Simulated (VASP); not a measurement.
# GaIr (P4/mmm) in VASP: notebook, part 2 of 2

VASP 6.6.1.

## (4) Single point, r2SCAN (strain +0.015 along x and y, +0.000 along z)

POSCAR reads:

```
GaIr
1.0
    3.0490600000      0.0000000000      0.0000000000
    0.0000000000      3.0490600000      0.0000000000
    0.0000000000      0.0000000000      3.0040000000
Ga Ir
1 1
Direct
    0.0000000000      0.0000000000      0.0000000000
    0.5000000000      0.5000000000      0.5000000000
```

INCAR.step1 reads:

```
  PREC = Accurate
  ENCUT = 520
  ISMEAR = 0
  SIGMA = 0.15
  LREAL = False
  LASPH = True
  NELM = 100
  NBANDS = 18
  GGA = PE
  ALGO = Normal
  EDIFF = 1E-4
  LWAVE = True
  LCHARG = False
```

INCAR.step2 reads:

```
  PREC = Accurate
  ENCUT = 520
  EDIFF = 1E-6
  ISMEAR = 0
  SIGMA = 0.15
  LREAL = False
  LASPH = True
  NELM = 100
  ALGO = Normal
  ISIF = 2
  LWAVE = False
  LCHARG = True
  METAGGA = R2SCAN
  LMIXTAU = True
  LELF = True
  LVHAR = True
  NBANDS = 18
  ISTART = 1
```

KPOINTS reads:

```
regular mesh
0
Gamma
  16 16 16
```

Command:

```sh
cat potpaw_PBE.64/Ga_d/POTCAR potpaw_PBE.64/Ir/POTCAR > POTCAR
cp INCAR.step1 INCAR
mpirun -np 1 vasp_std > vasp.out
cp INCAR.step2 INCAR
mpirun -np 1 vasp_std > vasp.out
```

Run time: 2.7 min. Hardware: 1 thread of Intel Xeon 6975P-C (Granite Rapids), shared host; peak memory 0.32 GiB.

It converged, with:

```
Free energy            : -64.7098 eV
Pressure               : -1.0 GPa
Band gap on the k mesh : zero (bands 11 and 12 overlap by 0.79 eV)
```

Stress tensor (GPa, compression positive):
```
-1.56  0.00  0.00
 0.00 -1.56  0.00
 0.00  0.00  0.16
```

Levels at points of the mesh, in eV from the Fermi level:
| k point | band 7 | band 8 | band 9 | band 10 | band 11 | band 12 | band 13 | band 14 | band 15 | band 16 |
| --- | --- | --- | --- | --- | --- | --- | --- | --- | --- | --- |
| (0.00, 0.00, 0.00) | -5.35 | -5.33 | -1.70 | -1.61 | -1.61 | 3.82 | 3.82 | 4.30 | 9.74 | 12.82 |
| (0.50, 0.00, 0.00) | -8.65 | -4.99 | -3.90 | -3.71 | -1.56 | 0.14 | 9.02 | 11.20 | 11.46 | 11.56 |
| (0.50, 0.50, 0.00) | -5.17 | -3.68 | -3.68 | -2.76 | -2.76 | -0.29 | 2.72 | 3.54 | 9.02 | 13.26 |
| (0.00, 0.00, 0.50) | -8.47 | -4.92 | -3.91 | -3.91 | -1.64 | 0.44 | 8.98 | 11.28 | 11.28 | 11.49 |
| (0.50, 0.00, 0.50) | -5.05 | -3.65 | -3.55 | -2.92 | -2.86 | -0.18 | 2.97 | 3.57 | 8.67 | 12.97 |
| (0.50, 0.50, 0.50) | -6.98 | -6.96 | -1.52 | -0.17 | -0.05 | 3.45 | 3.45 | 3.48 | 6.55 | 7.18 |

Caveat: the cell differs from its parent crystal (strain +0.015 along x and y, +0.000 along z); the PAW data sets were made with another functional, which shifts forces and pressure a little; spin-orbit coupling is left out, which moves the levels of the heavy elements.

## (5) Single point, r2SCAN (strain -0.015 along x and y, +0.000 along z)

POSCAR reads:

```
GaIr
1.0
    2.9589400000      0.0000000000      0.0000000000
    0.0000000000      2.9589400000      0.0000000000
    0.0000000000      0.0000000000      3.0040000000
Ga Ir
1 1
Direct
    0.0000000000      0.0000000000      0.0000000000
    0.5000000000      0.5000000000      0.5000000000
```

INCAR.step1 reads:

```
SYSTEM = GaIr
  PREC = Accurate
  ENCUT = 520
  ISMEAR = 0
  SIGMA = 0.15
  LREAL = .FALSE.
  LASPH = .TRUE.
  NELM = 100
  NBANDS = 18
  GGA = PE
  ALGO = Normal
  EDIFF = 1E-4
  LWAVE = .TRUE.
  LCHARG = .FALSE.
```

INCAR.step2 reads:

```
SYSTEM = GaIr
  PREC = Accurate
  ENCUT = 520
  EDIFF = 1E-7
  ISMEAR = 0
  SIGMA = 0.15
  LREAL = .FALSE.
  LASPH = .TRUE.
  NELM = 100
  ALGO = Normal
  ISIF = 2
  LWAVE = .FALSE.
  LCHARG = .FALSE.
  METAGGA = R2SCAN
  LMIXTAU = .TRUE.
  NBANDS = 18
  ISTART = 1
```

KPOINTS reads:

```
regular mesh
0
G
  16 16 16
  0 0 0
```

Command:

```sh
cat potpaw_PBE.64/Ga_d/POTCAR potpaw_PBE.64/Ir/POTCAR > POTCAR
cp INCAR.step1 INCAR
mpirun -np 1 vasp_std > vasp.out
cp INCAR.step2 INCAR
mpirun -np 1 vasp_std > vasp.out
```

Wall time 10 min (1 thread of Intel Xeon 8259CL, shared host); peak memory 0.32 GiB.

It converged, with:

| Property | Result |
| --- | --- |
| Free energy | -64.6420 eV |
| Pressure | 15.6 GPa |
| Band gap on the k mesh | zero (bands 11 and 12 overlap by 0.87 eV) |

Stress tensor (GPa, compression positive):
```
15.79  0.00  0.00
 0.00 15.79  0.00
 0.00  0.00 15.32
```

Levels at points of the mesh, in eV from the Fermi level:
```
           k point  band 7  band 8  band 9  band 10  band 11  band 12  band 13  band 14  band 15  band 16
(0.00, 0.00, 0.00)   -5.84   -5.81   -1.80    -1.80    -1.71     3.68     4.19     4.19    10.60    13.23
(0.50, 0.00, 0.00)   -8.91   -5.43   -4.33    -4.13    -1.74     0.39     8.92    11.77    11.78    11.98
(0.50, 0.50, 0.00)   -5.41   -3.90   -3.90    -3.17    -3.17    -0.14     3.34     4.04     8.80    13.06
(0.00, 0.00, 0.50)   -9.09   -5.51   -4.11    -4.11    -1.67     0.06     9.00    11.96    11.96    12.03
(0.50, 0.00, 0.50)   -5.54   -4.04   -3.93    -3.08    -3.00    -0.26     3.09     4.01     9.18    13.30
(0.50, 0.50, 0.50)   -7.56   -7.56   -1.44    -0.17    -0.03     3.48     3.51     3.51     7.08     7.68
```

Caveat: the cell differs from its parent crystal (strain -0.015 along x and y, +0.000 along z); the cell stands under pressure; the PAW data sets were made with another functional, which shifts forces and pressure a little; spin-orbit coupling is left out, which moves the levels of the heavy elements.

## (6) Single point, r2SCAN (strain +0.000 along x and y, -0.015 along z)

POSCAR reads:

```
GaIr
1.0
    3.0040000000      0.0000000000      0.0000000000
    0.0000000000      3.0040000000      0.0000000000
    0.0000000000      0.0000000000      2.9589400000
Ga Ir
1 1
Direct
    0.0000000000      0.0000000000      0.0000000000
    0.5000000000      0.5000000000      0.5000000000
```

INCAR.step1 reads:

```
SYSTEM = GaIr
PREC     = Accurate       ! precision mode
ENCUT    = 520            ! plane-wave cutoff, eV
ISMEAR   = 0              ! smearing method
SIGMA    = 0.15           ! smearing width, eV
LREAL    = .FALSE.        ! projectors in reciprocal space
LASPH    = .TRUE.         ! aspherical terms in the spheres
NELM     = 100            ! most SCF steps
NBANDS   = 18             ! bands
GGA      = PE             ! functional
ALGO     = Normal         ! electronic algorithm
EDIFF    = 1E-4           ! SCF threshold, eV
LWAVE    = .TRUE.         ! write WAVECAR
LCHARG   = .FALSE.        ! write CHGCAR
```

INCAR.step2 reads:

```
SYSTEM = GaIr
PREC     = Accurate       ! precision mode
ENCUT    = 520            ! plane-wave cutoff, eV
EDIFF    = 1E-6           ! SCF threshold, eV
ISMEAR   = 0              ! smearing method
SIGMA    = 0.15           ! smearing width, eV
LREAL    = .FALSE.        ! projectors in reciprocal space
LASPH    = .TRUE.         ! aspherical terms in the spheres
NELM     = 100            ! most SCF steps
ALGO     = Normal         ! electronic algorithm
ISIF     = 2              ! what is computed and relaxed
LWAVE    = .FALSE.        ! write WAVECAR
LCHARG   = .FALSE.        ! write CHGCAR
METAGGA  = R2SCAN         ! meta-GGA
LMIXTAU  = .TRUE.       
NBANDS   = 18             ! bands
ISTART   = 1
```

KPOINTS is that of step 5.

Potentials or basis: VASP PAW PBE potentials, release 64 (Ga_d, Ir).

Command:

```sh
cat potpaw_PBE.64/Ga_d/POTCAR potpaw_PBE.64/Ir/POTCAR > POTCAR
cp INCAR.step1 INCAR
mpirun -np 1 vasp_std > vasp.out
cp INCAR.step2 INCAR
mpirun -np 1 vasp_std > vasp.out
```

OUTCAR:

```text
SYSTEM = GaIr
   PREC = Accurate
   ENCUT = 520
   EDIFF = 1E-6
   ISMEAR = 0
   LREAL = .FALSE.
   LASPH = .TRUE.
   NELM = 100
   ISIF = 2
   METAGGA = R2SCAN
   ISTART = 1

 ion  position               nearest neighbor table
   1  0.000  0.000  0.000-   2 2.59   2 2.59   2 2.59   2 2.59   2 2.59   2 2.59   2 2.59   2 2.59

   2  0.500  0.500  0.500-   1 2.59   1 2.59   1 2.59   1 2.59   1 2.59   1 2.59   1 2.59   1 2.59

  LATTYP: Found a simple tetragonal cell.
 ALAT       =     3.0040000000
 C/A-ratio  =     0.9850000000

  Lattice vectors:

 A1 = (   3.0040000000,   0.0000000000,   0.0000000000)
 A2 = (   0.0000000000,   3.0040000000,   0.0000000000)
 A3 = (   0.0000000000,   0.0000000000,   2.9589400000)

Analysis of symmetry for initial positions (statically):
=====================================================================
 Subroutine PRICEL returns:
 Original cell was already a primitive cell.

 Routine SETGRP: Setting up the symmetry group for a
 simple tetragonal supercell.

 Subroutine GETGRP returns: Found 16 space group operations
 (whereof 16 operations were pure point group operations)
 out of a pool of 16 trial point group operations.

The static configuration has the point symmetry D_4h.
[... 161 lines left out ...]

 E-fermi :  10.3977     XC(G=0): -15.0647

 val. band max:       10.3816953614   @ k =   0.5000   0.0000   0.3750
 cond. band min:      10.4017101803   @ k =   0.3750   0.0000   0.0000
 fundamental gap:      0.0200148189
 Fermi energy:        10.3976931344

 k-point     1 :       0.0000    0.0000    0.0000
  band No.  band energies     occupation
      1      -6.0173      2.00000
      2      -6.0036      2.00000
      3      -5.7270      2.00000
      4      -5.7190      2.00000
      5      -5.7190      2.00000
      6      -3.5107      2.00000
[... 481 lines left out ...]
      5      -5.7070      2.00000
      6       1.3933      2.00000
[... 10 lines left out ...]
     17      23.4080      0.00000
     18      24.8684      0.00000

 [... further k-points ...]

------------------------ aborting loop because EDIFF is reached ----------------------------------------

  FORCE on cell =-STRESS in cart. coord.  units (eV):
  Direction    XX          YY          ZZ          XY          YZ          ZX
  --------------------------------------------------------------------------------------
  -------------------------------------------------------------------------------------
  Total        1.7036681      1.7036681      2.0793919      0.0000000      0.0000000      0.0000000
  in kB      102.2255738    102.2255738    124.7702098      0.0000000      0.0000000      0.0000000
  external PRESSURE =     109.7404525 kB  Pullay stress =       0.0000000 kB

 VOLUME and BASIS-vectors are now :
 -----------------------------------------------------------------------------
  energy-cutoff  :      520.00
  volume of cell :       26.70
      direct lattice vectors                 reciprocal lattice vectors
     3.004000000  0.000000000  0.000000000     0.332889481  0.000000000  0.000000000
     0.000000000  3.004000000  0.000000000     0.000000000  0.332889481  0.000000000
     0.000000000  0.000000000  2.958940000     0.000000000  0.000000000  0.337958864

 POSITION                                       TOTAL-FORCE (eV/Angst)
 -----------------------------------------------------------------------------------
      0.00000      0.00000      0.00000         0.000000      0.000000      0.000000
      1.50200      1.50200      1.47947         0.000000      0.000000      0.000000
 -----------------------------------------------------------------------------------
    total drift:                                0.000000      0.000000     -0.000000

  FREE ENERGIE OF THE ION-ELECTRON SYSTEM (eV)
  ---------------------------------------------------
  free  energy   TOTEN  =       -64.6738878052 eV

  energy  without entropy=      -64.6661805089  energy(sigma->0) =      -64.67003416
```

OUTCAR.step1:

```text
SYSTEM = GaIr
   PREC = Accurate
   ENCUT = 520
   ISMEAR = 0
   LREAL = .FALSE.
   LASPH = .TRUE.
[... 728 lines left out ...]
      0.00000      0.00000      0.00000         0.000000      0.000000      0.000000
      1.50200      1.50200      1.47947         0.000000      0.000000      0.000000
 -----------------------------------------------------------------------------------
    total drift:                                0.000000      0.000000     -0.000000

  FREE ENERGIE OF THE ION-ELECTRON SYSTEM (eV)
  ---------------------------------------------------
  free  energy   TOTEN  =       -12.4035158540 eV

  energy  without entropy=      -12.3953536101  energy(sigma->0) =      -12.39943473
```

OSZICAR.step1:

```text
N       E                     dE             d eps       ncg     rms          rms(c)
DAV:   1     0.128545158920E+03    0.12855E+03   -0.11184E+04 16494   0.213E+03
DAV:   2    -0.475579948815E+01   -0.13330E+03   -0.12726E+03 14684   0.365E+02
DAV:   3    -0.127466956094E+02   -0.79909E+01   -0.79092E+01 16744   0.830E+01
DAV:   4    -0.128573336318E+02   -0.11064E+00   -0.11056E+00 16978   0.962E+00
DAV:   5    -0.128597641252E+02   -0.24305E-02   -0.24303E-02 18256   0.134E+00    0.131E+01
DAV:   6    -0.124831145177E+02    0.37665E+00   -0.11919E+00 16040   0.101E+01    0.462E+00
DAV:   7    -0.124228235575E+02    0.60291E-01   -0.87106E-02 21292   0.652E+00    0.272E+00
DAV:   8    -0.124042549900E+02    0.18569E-01   -0.20631E-02 21004   0.133E+00    0.285E-01
DAV:   9    -0.124035119575E+02    0.74303E-03   -0.16339E-03 18328   0.780E-01    0.514E-02
DAV:  10    -0.124035158540E+02   -0.38965E-05   -0.82907E-05 10140   0.132E-01
   1 F= -.12403516E+02 E0= -.12399435E+02  d E =-.816224E-02
```

Wall time 10 min (1 thread of Intel Xeon 8259CL, shared host); peak memory 0.32 GiB.

Results:

| Quantity | Value |
| --- | --- |
| Free energy | -64.6739 eV |
| Pressure | 11.0 GPa |
| Band gap on the k mesh | zero (bands 11 and 12 overlap by 0.88 eV) |

Caveat: the cell differs from its parent crystal (strain +0.000 along x and y, -0.015 along z); the cell stands under pressure; the PAW data sets were made with another functional, which shifts forces and pressure a little; spin-orbit coupling is left out, which moves the levels of the heavy elements.

## (7) The runs side by side

| cell | gap on the mesh (eV) | pressure (GPa) |
| --- | --- | --- |
| a = 3.004, b = 3.004, c = 3.094 Å, 2 atoms | none | -0.9 |
| a = 3.094, b = 3.094, c = 2.914 Å, 2 atoms | none | -0.3 |
| a = 3.049, b = 3.049, c = 3.004 Å, 2 atoms | none | -1.0 |
| a = 2.959, b = 2.959, c = 3.004 Å, 2 atoms | none | 15.6 |
| a = 3.004, b = 3.004, c = 2.959 Å, 2 atoms | none | 11.0 |

Alike in all rows: task single point; level r2SCAN; potentials or basis VASP PAW PBE potentials, release 64 (Ga_d, Ir); no spin polarisation; k mesh 16 × 16 × 16; cutoff (eV) 520; smearing gaussian 0.15 eV.

Caveats: the PAW data sets were made with another functional, which shifts forces and pressure a little; spin-orbit coupling is left out, which moves the levels of the heavy elements; the cell stands under pressure (at least some runs); the stress differs along the axes, from -4 to 7 GPa (at least some runs).

Absolute energies hang on the potentials; compare differences alone.

The gap in the log of VASP goes by the Fermi energy; the results here count the filled bands.